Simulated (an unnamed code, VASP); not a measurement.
# SnS2: VASP beside the unnamed code, part 2 of 2

Wanted: the spread between two codes on one cell, functional and k mesh. The cell is taken from a series of VASP runs on this material, whose earlier steps may have relaxed, scaled or displaced it; both programs get it as it stands.

VASP 6.6.1 and the unnamed code.

So far: Starting point; the unnamed code: zone-centre phonons, PBEsol with D3(BJ).

### 3. VASP: zone-centre phonons, PBEsol with D3(BJ)

Level of this step: PBEsol with D3(BJ); plane waves and PAW (Sn_d, S) (VASP).

The same cell, functional, mesh and smearing now go to VASP, with its own data sets and cutoff.

Lines of VASP's logs that name or quote its potential files are left out.

The input, INCAR:

```
SYSTEM = SnS2
PREC = Accurate
ENCUT = 450
EDIFF = 1E-08
NELM = 100
ISMEAR = 0
SIGMA = 0.03
LREAL = .FALSE.
ALGO = Normal
GGA = PS
IVDW = 12
NBANDS = 19
LORBIT = 11
LWAVE = .FALSE.
LCHARG = .FALSE.
KPAR = 4
IBRION = 6
NFREE = 2
POTIM = 0.015
NSW = 1
ISIF = 2
```

The input, POSCAR:

```
SnS2
1.0
    3.6247061360      0.0000000000      0.0000000000
   -1.8123530680      3.1390875950      0.0000000000
    0.0000000000      0.0000000000      5.5734214735
Sn S
1 2
Direct
    0.0000000000      0.0000000000      0.0000000000
    0.6666666667      0.3333333333      0.7355197831
    0.3333333333      0.6666666667      0.2644802169
```

The input, KPOINTS:

```
Automatic mesh
0
Gamma
10 10 6
0 0 0
```

The projector-augmented-wave data sets are Sn_d and S (PBE family, release 64).

Run with:

```console
$ mpirun -np 4 vasp_std
```

Numbers of over 12 decimals in the logs are rounded to 6 here.

The log of the run:

```text
[banner, memory and clock lines left out]
running    4 mpi-ranks, on    1 nodes
 distrk:  each k-point on    1 cores,    4 groups
 distr:  one band on    1 cores,    1 groups

 POSCAR found type information on POSCAR SnS
 POSCAR found :  2 types and       3 ions
|                                                                             |
|               ----> ADVICE to this user running VASP <----                  |
|                                                                             |
|     You enforced a specific xc type in the INCAR file but a different       |
|     [... a line on the potential file left out ...]
|     I HOPE YOU KNOW WHAT YOU ARE DOING!                                     |
|                                                                             |

 LDA part: xc-table for (Slater+PW92), standard interpolation
 POSCAR, INCAR and KPOINTS ok, starting setup
 FFT: planning ... GRIDC
 FFT: planning ... GRID_SOFT
 FFT: planning ... GRID
 WAVECAR not read
 entering main loop
       N       E                     dE             d eps       ncg     rms          rms(c)
DAV:   1     0.193003345749E+03    0.19300E+03   -0.11652E+04  2842   0.151E+03
DAV:   2     0.696851065196E+01   -0.18603E+03   -0.17960E+03  2960   0.376E+02
DAV:   3    -0.139426053338E+02   -0.20911E+02   -0.20456E+02  3374   0.114E+02
DAV:   4    -0.146577985634E+02   -0.71519E+00   -0.71363E+00  3318   0.220E+01
DAV:   5    -0.146773033488E+02   -0.19505E-01   -0.19502E-01  3847   0.372E+00    0.910E+00
DAV:   6    -0.142666104835E+02    0.41069E+00   -0.80562E-01  4132   0.108E+01    0.626E+00
DAV:   7    -0.142315029850E+02    0.35107E-01   -0.26348E-01  3612   0.371E+00    0.157E+00
DAV:   8    -0.142282388211E+02    0.32642E-02   -0.26606E-02  3697   0.167E+00    0.628E-01
DAV:   9    -0.142281640128E+02    0.74808E-04   -0.21043E-03  3086   0.345E-01    0.147E-01
DAV:  10    -0.142281651730E+02   -0.11602E-05   -0.27762E-04  3671   0.112E-01    0.624E-02
DAV:  11    -0.142281830036E+02   -0.17831E-04   -0.28987E-05  3006   0.340E-02    0.122E-02
DAV:  12    -0.142281847098E+02   -0.17062E-05   -0.21473E-06  3472   0.107E-02    0.127E-02
DAV:  13    -0.142281852828E+02   -0.57295E-06   -0.98838E-07  2970   0.718E-03    0.226E-03
DAV:  14    -0.142281852844E+02   -0.15948E-08   -0.53336E-08  3549   0.167E-03
   1 F= -.15147091E+02 E0= -.15147091E+02  d E =-.768290E-24
[... from here on, the cycles between the ionic steps are left out ...]
   2 F= -.15146337E+02 E0= -.15146337E+02  d E =-.718202E-24
   3 F= -.15146337E+02 E0= -.15146337E+02  d E =-.730240E-24
   4 F= -.15145115E+02 E0= -.15145115E+02  d E =-.105901E-23
   5 F= -.15145115E+02 E0= -.15145115E+02  d E =-.105745E-23
   6 F= -.15146582E+02 E0= -.15146582E+02  d E =-.110899E-10
   7 F= -.15146582E+02 E0= -.15146582E+02  d E =-.110550E-10
   8 F= -.15145948E+02 E0= -.15145948E+02  d E =-.241083E-11
 Finite differences progress:
  Degree of freedom:   4/  4
  Displacement:        1/  2
  Total:               7/  8
 bond charge predicted
       N       E                     dE             d eps       ncg     rms          rms(c)
DAV:   1    -0.142236842879E+02    0.35100E-02   -0.91670E-01  2736   0.410E+00    0.474E-01
DAV:   2    -0.142269722616E+02   -0.32880E-02   -0.42513E-02  3191   0.123E+00    0.131E-01
DAV:   3    -0.142269372082E+02    0.35053E-04   -0.15488E-03  3408   0.259E-01    0.736E-02
DAV:   4    -0.142268894040E+02    0.47804E-04   -0.13129E-04  3269   0.657E-02    0.362E-02
DAV:   5    -0.142268784334E+02    0.10971E-04   -0.32450E-05  3363   0.342E-02    0.188E-02
DAV:   6    -0.142268776247E+02    0.80869E-06   -0.78963E-06  3704   0.168E-02    0.147E-02
DAV:   7    -0.142268771801E+02    0.44463E-06   -0.34613E-06  2933   0.106E-02    0.531E-03
DAV:   8    -0.142268771290E+02    0.51030E-07   -0.40284E-07  3133   0.392E-03    0.183E-03
DAV:   9    -0.142268771176E+02    0.11408E-07   -0.24479E-08  2880   0.116E-03    0.886E-04
DAV:  10    -0.142268771184E+02   -0.82264E-09   -0.77203E-09  1714   0.695E-04
   9 F= -.15145931E+02 E0= -.15145931E+02  d E =-.313141E-20
 Finite differences progress:
  Degree of freedom:   4/  4
  Displacement:        2/  2
  Total:               8/  8
```

Hardware: 4 MPI ranks of AMD EPYC 7R43 (Zen 3), shared host.

Parts of OUTCAR (step 3):

```text
ion  position               nearest neighbor table
   1  0.000  0.000  0.000-   2 2.56   3 2.56   3 2.56   2 2.56   2 2.56   3 2.56
   2  0.667  0.333  0.736-   1 2.56   1 2.56   1 2.56
   3  0.333  0.667  0.264-   1 2.56   1 2.56   1 2.56

  LATTYP: Found a hexagonal cell.
 ALAT       =     3.6247061360
 C/A-ratio  =     1.5376202275

 Subroutine GETGRP returns: Found 12 space group operations
 (whereof 12 operations were pure point group operations)

The static configuration has the point symmetry D_3d.

 Found     72 irreducible k-points:

   k-points           NKPTS =     72   k-points in BZ     NKDIM =     72   number of bands    NBANDS=     19

   dimension x,y,z NGX =    28 NGY =   28 NGZ =   40
   dimension x,y,z NGXF=    56 NGYF=   56 NGZF=   80

   ENCUT  =  450.0 eV  33.07 Ry    5.75 a.u.   6.27  6.27  9.64*2*pi/ulx,y,z

   NELECT =      26.0000    total number of electrons

 k-points in reciprocal lattice and weights: Automatic mesh
   0.00000000  0.00000000  0.00000000       0.002
   0.10000000  0.00000000  0.00000000       0.010
   0.20000000  0.00000000  0.00000000       0.010
   0.30000000  0.00000000  0.00000000       0.010
   0.40000000 -0.00000000  0.00000000       0.010
   0.50000000  0.00000000  0.00000000       0.005
   0.10000000  0.10000000  0.00000000       0.010
   0.20000000  0.10000000  0.00000000       0.020
   0.30000000  0.10000000  0.00000000       0.020
[...]
0.40000000  0.20000000  0.50000000       0.010
   0.30000000  0.30000000  0.50000000       0.010

 Edisp (eV)   -0.91875

 average (electrostatic) potential at core
       1-100.7573       2 -85.0644       3 -85.1064

 E-fermi :   5.9412

 k-point     1 :       0.0000    0.0000    0.0000
  band No.  band energies     occupation
    ...
      9       4.8334      2.00000
     10       4.8334      2.00000
     11       5.0121      2.00000
     12       5.0121      2.00000
     13       5.7420      2.00000
     14       7.3404      0.00000
     15       8.9863      0.00000
     16      10.9334      0.00000
     17      10.9334      0.00000
     18      14.5536      0.00000
    ...

 k-point     2 :       0.1000    0.0000    0.0000
  band No.  band energies     occupation
    ...
      9       3.7734      2.00000
     10       4.3665      2.00000
     11       4.6090      2.00000
     12       5.2776      2.00000
     13       5.7550      2.00000
     14       8.0083      0.00000
     15       9.5370      0.00000
     16      10.6180      0.00000
     17      11.1105      0.00000
     18      14.0536      0.00000
    ...

 k-point     3 :       0.2000    0.0000    0.0000
  band No.  band energies     occupation
    ...
      9       2.3248      2.00000
     10       3.6195      2.00000
     11       3.7646      2.00000
     12       5.3852      2.00000
     13       5.5787      2.00000
     14       8.3591      0.00000
     15       9.9428      0.00000
     16      11.1936      0.00000
     17      11.4045      0.00000
     18      12.8249      0.00000
    ...

 Edisp (eV)   -0.91905

  Total      -0.09002    -0.09002    -0.22134    -0.00000     0.00000     0.00000
  in kB      -2.27438    -2.27438    -5.59207    -0.00000     0.00000     0.00000
  external pressure =       -3.38 kB  Pullay stress =        0.00 kB

  energy-cutoff  :      450.00
  volume of cell :       63.42
      direct lattice vectors                 reciprocal lattice vectors
     3.624706136  0.000000000  0.000000000     0.275884434  0.159281952  0.000000000
    -1.812353068  3.139087595  0.000000000     0.000000000  0.318563904  0.000000000
     0.000000000  0.000000000  5.573421473     0.000000000  0.000000000  0.179423000

 POSITION                                       TOTAL-FORCE (eV/Angst)
 -----------------------------------------------------------------------------------
      0.00000      0.00000      0.00000         0.000000     -0.000000     -0.130995
      1.81235      1.04636      4.08436        -0.000000      0.000000      0.152797
     -0.00000      2.09273      1.47406        -0.000000     -0.000000     -0.021802
 -----------------------------------------------------------------------------------
    total drift:                                0.000000     -0.000000     -0.000076

  FREE ENERGIE OF THE ION-ELECTRON SYSTEM (eV)
  ---------------------------------------------------
  free  energy   TOTEN  =       -15.1459309913 eV

  energy  without entropy=      -15.1459309913  energy(sigma->0) =      -15.14593099

 Eigenvectors and eigenvalues of the dynamical matrix
 ----------------------------------------------------

   1 f  =   10.167099 THz    63.881769 2PiTHz  339.137927 cm-1    42.047725 meV
             X         Y         Z           dx          dy          dz
      0.000000  0.000000  0.000000    -0.000000    0.000000   -0.591960
      1.812353  1.046363  4.099362    -0.000000    0.000000    0.569905
     -0.000000  2.092725  1.474060     0.000000   -0.000000    0.569905

   2 f  =    9.422849 THz    59.205507 2PiTHz  314.312415 cm-1    38.969755 meV
             X         Y         Z           dx          dy          dz
      0.000000  0.000000  0.000000    -0.000000    0.000000    0.000000
      1.812353  1.046363  4.099362    -0.000000    0.000000    0.707107
     -0.000000  2.092725  1.474060     0.000000   -0.000000   -0.707107

   3 f  =    6.584670 THz    41.372700 2PiTHz  219.640940 cm-1    27.231994 meV
             X         Y         Z           dx          dy          dz
      0.000000  0.000000  0.000000    -0.000000   -0.000000   -0.000000
      1.812353  1.046363  4.099362     0.707107    0.000000   -0.000000
     -0.000000  2.092725  1.474060    -0.707107   -0.000000   -0.000000

   4 f  =    6.584670 THz    41.372700 2PiTHz  219.640940 cm-1    27.231994 meV
             X         Y         Z           dx          dy          dz
      0.000000  0.000000  0.000000     0.000000    0.000000    0.000000
      1.812353  1.046363  4.099362    -0.000000    0.707107   -0.000000
     -0.000000  2.092725  1.474060     0.000000   -0.707107    0.000000

   5 f  =    6.274841 THz    39.425989 2PiTHz  209.306165 cm-1    25.950645 meV
             X         Y         Z           dx          dy          dz
      0.000000  0.000000  0.000000     0.592396   -0.000001   -0.000000
      1.812353  1.046363  4.099362    -0.569679    0.000001   -0.000000
     -0.000000  2.092725  1.474060    -0.569679    0.000001   -0.000000

   6 f  =    6.274841 THz    39.425989 2PiTHz  209.306165 cm-1    25.950645 meV
             X         Y         Z           dx          dy          dz
      0.000000  0.000000  0.000000     0.000001    0.592396    0.000000
      1.812353  1.046363  4.099362    -0.000001   -0.569679   -0.000000
     -0.000000  2.092725  1.474060    -0.000001   -0.569679    0.000000

   7 f/i=    0.001194 THz     0.007503 2PiTHz    0.039833 cm-1     0.004939 meV
             X         Y         Z           dx          dy          dz
      0.000000  0.000000  0.000000     0.550258    0.588458    0.000000
      1.812353  1.046363  4.099362     0.286100    0.305962    0.000000
     -0.000000  2.092725  1.474060     0.286100    0.305962    0.000000

   8 f/i=    0.001194 THz     0.007503 2PiTHz    0.039833 cm-1     0.004939 meV
             X         Y         Z           dx          dy          dz
      0.000000  0.000000  0.000000     0.588458   -0.550258    0.000000
      1.812353  1.046363  4.099362     0.305962   -0.286100    0.000000
     -0.000000  2.092725  1.474060     0.305962   -0.286100    0.000000

   9 f/i=    0.003567 THz     0.022414 2PiTHz    0.118991 cm-1     0.014753 meV
             X         Y         Z           dx          dy          dz
      0.000000  0.000000  0.000000    -0.000000   -0.000000    0.805968
      1.812353  1.046363  4.099362    -0.000000   -0.000000    0.418579
     -0.000000  2.092725  1.474060    -0.000000   -0.000000    0.418579

 ELASTIC MODULI CONTR FROM IONIC RELAXATION (kBar)
 Direction    XX          YY          ZZ          XY          YZ          ZX
 --------------------------------------------------------------------------------
 XX        -192.5227   -175.6983   -417.6568      0.0000     53.0451     -0.0000
 YY        -175.6983   -192.5227   -417.6568     -0.0000    -53.0451      0.0000
 ZZ        -417.6568   -417.6568   -947.4594     -0.0000     -0.0000      0.0000
 XY           0.0000     -0.0000     -0.0000     -8.4122     -0.0000     53.0451
 YZ          53.0451    -53.0451     -0.0000     -0.0000   -334.4876      0.0000
 ZX          -0.0000      0.0000      0.0000     53.0451      0.0000   -334.4876
 --------------------------------------------------------------------------------

 total charge
# of ion       s       p       d       tot
------------------------------------------
    1        1.026   1.071  10.153  12.250
    2        1.364   2.314   0.000   3.677
    3        1.364   2.314   0.000   3.677
--------------------------------------------------
tot          3.753   5.698  10.153  19.604

[... 3 further parts left out ...]
```

CONTCAR:

```
SnS2
   1.00000000000000
     3.6247061359999999    0.0000000000000000    0.0000000000000000
    -1.8123530680000000    3.1390875949999999    0.0000000000000000
     0.0000000000000000    0.0000000000000000    5.5734214734999998
  Sn              S
     1     2
Direct
     0.0000000000000000    0.0000000000000000    0.0000000000000000
     0.6666666667000031    0.3333333332999970    0.7328284381028012
     0.3333333332999970    0.6666666667000030    0.2644802168999973
```

The last energy, forces, stress and levels in OUTCAR belong to the last displaced cell, not to the cell of POSCAR.

### 4. Comparison

Known differences besides the potentials themselves: the cutoff is 420 eV in the unnamed code and 450 eV in VASP; the unnamed code makes its cores anew for this functional, VASP keeps those of its PBE data sets; VASP leaves aspherical gradient terms in its spheres out (LASPH is not set), the unnamed code keeps them; the unnamed code takes the dispersion share of the force constants at frozen C6 weights, VASP differentiates the full forces; VASP uses finite displacements, the unnamed code perturbation theory. Total energies have different zeros and are not compared.

Compared:

```tsv
quantity	unnamed code	VASP	difference
optical mode 1 to 2 (cm⁻¹)	210.2	209.3	+0.43 %
optical mode 3 to 4 (cm⁻¹)	220.3	219.6	+0.30 %
optical mode 5 (cm⁻¹)	313.9	314.3	-0.13 %
optical mode 6 (cm⁻¹)	338.9	339.1	-0.06 %
```

Modes are paired by rising frequency and degeneracy, not by their patterns, so a pair may still set unlike modes beside each other.

### 5. Summary of results

* r.m.s. difference of the optical zone-centre modes, each program's sorted by frequency (zone-centre phonons, PBEsol with D3(BJ)): 0.67 cm⁻¹

What this shows: The r.m.s. difference of the optical zone-centre modes, each program's sorted by frequency is 0.67 cm⁻¹ (zone-centre phonons, PBEsol with D3(BJ)). 1 further run of this series is not shown here. Such differences can come from data sets, numerical settings and the points named under the comparisons, not from the functional's error against experiment.

[Lines on the potential files, build, host, timing and source positions are cut from VASP's logs without a mark.]

[Logs are printed without paths, hosts, clocks, repeated set-up lines and the standing remarks that a program may print on its own settings, such as how far it seeks lower states.]

[Hosts, paths, dates, database ids (printed as entryN), source tags and the programs' standing remarks are cut or masked in the printed files.]
